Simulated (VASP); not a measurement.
# CrB2 (P6/mmm) in VASP: settings compared, part 2 of 3

VASP 6.6.1. The steps go on from the part before.

**5. Relaxation of cell and atoms, PBEsol, collinear spin, ferromagnetic start**

This run uses another cell than the first one, of 7.82 Å³/atom.

INCAR

```
SYSTEM = CrB2
  PREC = Accurate
  ENCUT = 600
  EDIFF = 1E-6
  ISMEAR = 1
  SIGMA = 0.1
  LREAL = .False.
  LASPH = .True.
  NELM = 150
  ALGO = Normal
  ISIF = 3
  LWAVE = .False.
  LCHARG = .False.
  ISPIN = 2
  MAGMOM = 3 0 0
  LORBIT = 11
  LMAXMIX = 4
  GGA = PS
  IBRION = 2
  NSW = 80
  EDIFFG = -0.01
```

KPOINTS

```
regular mesh
0
Gamma
  10 10 8
  0 0 0
```

POSCAR

```
CrB2
1.0
    2.9700000000      0.0000000000      0.0000000000
   -1.4850000000      2.5720954500      0.0000000000
    0.0000000000      0.0000000000      3.0700000000
Cr B
1 2
Direct
    0.0000000000      0.0000000000      0.0000000000
    0.3333333300      0.6666666700      0.5000000000
    0.6666666700      0.3333333300      0.5000000000
```

Potentials or basis: VASP PAW PBE potentials, release 64 (Cr_pv, B).

Started as:

```console
$ cat potpaw_PBE.64/Cr_pv/POTCAR potpaw_PBE.64/B/POTCAR > POTCAR
$ mpirun -np 1 vasp_std > vasp.out
```

OUTCAR:

```text
SYSTEM = CrB2
   PREC = Accurate
   ENCUT = 600
   EDIFF = 1E-6
   ISMEAR = 1
   LREAL = .False.
   LASPH = .True.
   NELM = 150
   ISIF = 3
   ISPIN = 2
   LORBIT = 11
   GGA = PS
   IBRION = 2
   NSW = 80
   EDIFFG = -0.01

 ion  position               nearest neighbor table
   1  0.000  0.000  0.000-   2 2.30   3 2.30   2 2.30   3 2.30   3 2.30   3 2.30   2 2.30   2 2.30
                             3 2.30   3 2.30   2 2.30   2 2.30
   2  0.333  0.667  0.500-   3 1.71   3 1.71   3 1.71   1 2.30   1 2.30   1 2.30   1 2.30   1 2.30
                             1 2.30
   3  0.667  0.333  0.500-   2 1.71   2 1.71   2 1.71   1 2.30   1 2.30   1 2.30   1 2.30   1 2.30
                             1 2.30

  LATTYP: Found a hexagonal cell.
 ALAT       =     2.9700000000
 C/A-ratio  =     1.0336700337

  Lattice vectors:

 A1 = (   2.9700000000,   0.0000000000,   0.0000000000)
 A2 = (  -1.4850000000,   2.5720954500,   0.0000000000)
 A3 = (   0.0000000000,   0.0000000000,   3.0700000000)

Analysis of symmetry for initial positions (statically):
=====================================================================
 Subroutine PRICEL returns:
 Original cell was already a primitive cell.

 Routine SETGRP: Setting up the symmetry group for a
 hexagonal supercell.

 Subroutine GETGRP returns: Found 24 space group operations
 (whereof 24 operations were pure point group operations)
 out of a pool of 24 trial point group operations.

The static configuration has the point symmetry D_6h.

Analysis of symmetry for dynamics (positions and initial velocities):
=====================================================================
 Subroutine PRICEL returns:
 Original cell was already a primitive cell.

 Routine SETGRP: Setting up the symmetry group for a
 hexagonal supercell.

 Subroutine GETGRP returns: Found 24 space group operations
 (whereof 24 operations were pure point group operations)
 out of a pool of 24 trial point group operations.

The dynamic configuration has the point symmetry D_6h.

Analysis of structural, dynamic, and magnetic symmetry:
=====================================================================
 Subroutine PRICEL returns:
 Original cell was already a primitive cell.

 Routine SETGRP: Setting up the symmetry group for a
 hexagonal supercell.

 Subroutine GETGRP returns: Found 24 space group operations
 (whereof 24 operations were pure point group operations)
 out of a pool of 24 trial point group operations.

The overall configuration has the point symmetry D_6h.

 Subroutine INISYM returns: Found 24 space group operations
 (whereof 24 operations are pure point group operations),
 and found     1 'primitive' translations

----------------------------------------------------------------------------------------

                                     Primitive cell

  volume of cell :      23.4521

  direct lattice vectors                    reciprocal lattice vectors
     2.970000000  0.000000000  0.000000000     0.336700337  0.194394030  0.000000000
    -1.485000000  2.572095450  0.000000000     0.000000000  0.388788060  0.000000000
     0.000000000  0.000000000  3.070000000     0.000000000  0.000000000  0.325732899

  length of vectors
[... 87 lines left out ...]
   NSW    =     80    number of steps for IOM
   IBRION =      2    ionic relax: 0-MD 1-quasi-New 2-CG
   NFREE  =      1    steps in history (QN), initial steepest desc. (CG)
   ISIF   =      3    stress and relaxation
   ISYM   =      2    0-nonsym 1-usesym 2-fastsym
   POTIM  = 0.5000    time-step for ionic-motion
   TEBEG  =    0.0;   TEEND  =   0.0 temperature during run
   PSTRESS=    0.0 pullay stress
   NELECT =      18.0000    total number of electrons
   NUPDOWN=      -1.0000    fix difference up-down
   EMIN   =  10.00;   EMAX   =-10.00  energy-range for DOS
   EFERMI =   0.00;   METHOD = LEGACY
   ISMEAR =     1;   SIGMA  =   0.10  broadening in eV -4-tet -1-fermi 0-gaus
   EFERMI_NEDOS =   21; number of points for ismear=-14 and -15
   IALGO  =     38    algorithm
   IMIX   =      4    mixing-type and parameters
     AMIX     =   0.40;   BMIX     =  1.00
     AMIX_MAG =   1.60;   BMIX_MAG =  1.00
  volume/ion in A,a.u.               =       7.82        52.75
  Fermi-wavevector in a.u.,A,eV,Ry     =   1.498897  2.832504 30.568090  2.246691
  Thomas-Fermi vector in A             =   2.610596
   LORBIT       =     11    0 simple, 1 ext, 2 COOP (PROOUT), +10 PAW based schemes
   GGA     = PS    functional components
   LHFCALC =     F    Hartree Fock is set to
   AEXX    =    0.0000 exact exchange contribution
   IVDW    =     0    specifies the selected vdW correction
   LEPSILON=     F    determine dielectric tensor
   LRPA    =     F    only Hartree local field effects (RPA)
 conjugate gradient relaxation of ions
 spin polarized calculation
 Methfessel and Paxton  Order N= 1 SIGMA  =   0.10
  energy-cutoff  :      600.00
  volume of cell :       23.45
 maximum number of plane-waves:       800
 NGX is ok and might be reduce to    24
   NGX = 11   NGY = 11   NGZ = 13

--------------------------------------- Ionic step        1  -------------------------------------------

 number of electron      17.9999999 magnetization       1.2218018

 Free energy of the ion-electron system (eV)
  ---------------------------------------------------
  ext. energy  EPLUGINS =         0.00000000
  ---------------------------------------------------
  free energy    TOTEN  =       -25.39622190 eV

  energy without entropy =      -25.39594295  energy(sigma->0) =      -25.39612892

------------------------ aborting loop because EDIFF is reached ----------------------------------------

  FORCE on cell =-STRESS in cart. coord.  units (eV):
  Direction    XX          YY          ZZ          XY          YZ          ZX
  --------------------------------------------------------------------------------------
  -------------------------------------------------------------------------------------
  Total       -1.3277482     -1.3277482     -2.0889804      0.0000000     -0.0000000      0.0000000
  in kB      -90.7077502    -90.7077502   -142.7128393      0.0000000     -0.0000000      0.0000000
  external PRESSURE =    -108.0427799 kB  Pullay stress =       0.0000000 kB
[... 246 lines left out ...]
--------------------------------------- Ionic step        8  -------------------------------------------

 number of electron      17.9999995 magnetization       0.4793963

 Free energy of the ion-electron system (eV)
  ---------------------------------------------------
  ext. energy  EPLUGINS =         0.00000000
  ---------------------------------------------------
  free energy    TOTEN  =       -25.45026831 eV

  energy without entropy =      -25.44964185  energy(sigma->0) =      -25.45005949

 E-fermi :  11.2889     XC(G=0): -13.6360

 val. band max:       11.2879262408   @ k =   0.1000   0.0000   0.1250
 cond. band min:      11.2893435053   @ k =   0.2000   0.2000   0.3750
 fundamental gap:      0.0014172645
 Fermi energy:        11.2889389722

 spin component 1

 k-point     1 :       0.0000    0.0000    0.0000
  band No.  band energies     occupation
      1     -32.5631      1.00000
      2     -32.3893      1.00000
      3     -32.3893      1.00000
      4      -4.0771      1.00000
      5       6.7512      1.00000
      6       6.7512      1.00000
      7       7.3959      1.00000
      8       8.9544      1.00000
      9      10.8287      1.00000
     10      10.8287      1.00000
     11      13.7704      0.00000
     12      13.7704      0.00000
     13      15.9934      0.00000
     14      15.9934      0.00000
[... 403 lines left out ...]
      4      -0.1918      1.00000
      5       1.2970      1.00000
      6       5.3624      1.00000
      7       7.1395      1.00000
      8       7.8744      1.00000
      9      10.5798      1.00000
     10      11.3062      0.35617
     11      11.6428     -0.00000
     12      14.9665      0.00000
     13      16.3247      0.00000
     14      17.8392      0.00000
     15      19.1220      0.00000

 [... further k-points ...]

 spin component 2

 k-point     1 :       0.0000    0.0000    0.0000
  band No.  band energies     occupation
      1     -32.0747      1.00000
      2     -31.8959      1.00000
      3     -31.8959      1.00000
      4      -4.0398      1.00000
      5       6.9330      1.00000
      6       6.9330      1.00000
      7       7.8641      1.00000
      8       8.9738      1.00000
      9      11.1265      1.02196
     10      11.1265      1.02196
     11      14.0691      0.00000
     12      14.0691      0.00000
     13      16.0292      0.00000
     14      16.0292      0.00000
[... 445 lines left out ...]
  FREE ENERGIE OF THE ION-ELECTRON SYSTEM (eV)
  ---------------------------------------------------
  free  energy   TOTEN  =       -25.4502683086 eV

  energy  without entropy=      -25.4496418506  energy(sigma->0) =      -25.45005949

 reached required accuracy - stopping structural energy minimisation

 total charge

# of ion       s       p       d       tot
------------------------------------------
    1        0.293   6.398   4.471  11.162
    2        0.688   1.368   0.000   2.056
    3        0.688   1.368   0.000   2.056
--------------------------------------------------
tot          1.668   9.134   4.471  15.273

 magnetization (x)

# of ion       s       p       d       tot
------------------------------------------
    1        0.003   0.003   0.466   0.472
    2       -0.001  -0.001   0.000  -0.002
    3       -0.001  -0.001   0.000  -0.002
--------------------------------------------------
tot          0.001   0.001   0.466   0.468
```

OSZICAR:

```text
N       E                     dE             d eps       ncg     rms          rms(c)
DAV:   1     0.129624188006E+03    0.12962E+03   -0.10399E+04  4208   0.140E+03
DAV:   2    -0.256190987277E+02   -0.15524E+03   -0.14908E+03  4312   0.363E+02
[... 92 lines left out ...]
DAV:   3    -0.254506580830E+02    0.90634E-02   -0.24143E-02  4628   0.226E+00    0.209E-01
DAV:   4    -0.254503523524E+02    0.30573E-03   -0.13984E-03  4684   0.309E-01    0.110E-01
DAV:   5    -0.254502824210E+02    0.69931E-04   -0.11159E-04  4979   0.116E-01    0.598E-02
DAV:   6    -0.254502704192E+02    0.12002E-04   -0.24041E-05  4743   0.406E-02    0.277E-02
DAV:   7    -0.254502687756E+02    0.16436E-05   -0.20886E-05  5251   0.347E-02    0.958E-03
DAV:   8    -0.254502683086E+02    0.46694E-06   -0.12385E-06  2922   0.131E-02
   8 F= -.25450268E+02 E0= -.25450059E+02  d E =-.191819E-02  mag=     0.4792
```

Run time: 3.1 min. Hardware: 1 thread of AMD EPYC 9R45 (Zen 5), shared host; peak memory 0.17 GiB.

Results:

| Item | Value |
| --- | --- |
| Free energy | -25.4503 eV |
| Relaxed volume | 7.35 Å³/atom |
| Relaxed cell | a = 2.963 Å, b = 2.963 Å, c = 2.901 Å, α = 90.00°, β = 90.00°, γ = 120.00° |
| Space group after relaxing (to 0.1 Å) | P6/mmm (No. 191) |
| Energy gained by relaxing | 18.0 meV/atom |
| Ionic steps | 8 |
| Pressure after relaxing | 0.1 GPa |
| Net moment | 0.48 μB per cell |
| Site moments | Cr +0.47; B -0.00 μB |
| Valence electrons inside the program's atomic spheres | Cr 11.16; B 2.06 |

The path:
```
step  energy change (eV)  largest force (eV/Å)  pressure (GPa)  volume (Å³)
   1              0.0000                0.0000          -10.80        23.45
   2             -0.0271                0.0000            8.39        21.71
   3             -0.0412                0.0000            0.63        22.33
   4             -0.0474                0.0000           -0.50        22.32
   5             -0.0520                0.0000           -1.92        22.29
   6             -0.0521                0.0000           -2.27        22.29
   7             -0.0528                0.0000            2.16        21.90
   8             -0.0540                0.0000            0.12        22.06
```

Final structure:
```
Cr B
1.0
     2.96311    0.00000    0.00000
    -1.48155    2.56612    0.00000
     0.00000    0.00000    2.90128
Cr B
1 2
Cartesian
  0.0000 0.0000 0.0000
  0.0000 1.7107 1.4506
  1.4816 0.8554 1.4506
```

Levels at points of the mesh, in eV from the Fermi level:
Spin up:
```
           k point  band 5  band 6  band 7  band 8  band 9  band 10  band 11  band 12  band 13  band 14
(0.00, 0.00, 0.00)   -4.54   -4.54   -3.89   -2.33   -0.46    -0.46     2.48     2.48     4.70     4.70
(0.50, 0.00, 0.00)  -10.88   -4.62   -4.15   -4.06   -0.83    -0.07     0.47     3.74     6.10     6.55
(0.00, 0.00, 0.50)   -9.56   -2.58   -2.58   -1.77   -1.77    -1.36    -1.36     0.03     5.85     6.55
(0.50, 0.00, 0.50)   -8.71   -6.29   -5.55   -4.96    0.15     0.20     2.67     2.91     3.58     5.22
```
Spin down:
| k point | band 7 | band 8 | band 9 | band 10 | band 11 | band 12 |
| --- | --- | --- | --- | --- | --- | --- |
| (0.00, 0.00, 0.00) | -3.42 | -2.32 | -0.16 | -0.16 | 2.78 | 2.78 |
| (0.50, 0.00, 0.00) | -3.91 | -3.78 | -0.54 | 0.41 | 1.03 | 3.75 |
| (0.00, 0.00, 0.50) | -2.35 | -1.36 | -1.36 | -1.35 | -1.35 | 0.68 |
| (0.50, 0.00, 0.50) | -5.35 | -4.92 | 0.65 | 0.89 | 2.94 | 3.13 |

Caveat: the PAW data sets were made with another functional, which shifts forces and pressure a little; a cell with one magnetic atom can't hold antiferromagnetic order, which such compounds often take.

(Part 2 of 3 ends here.)
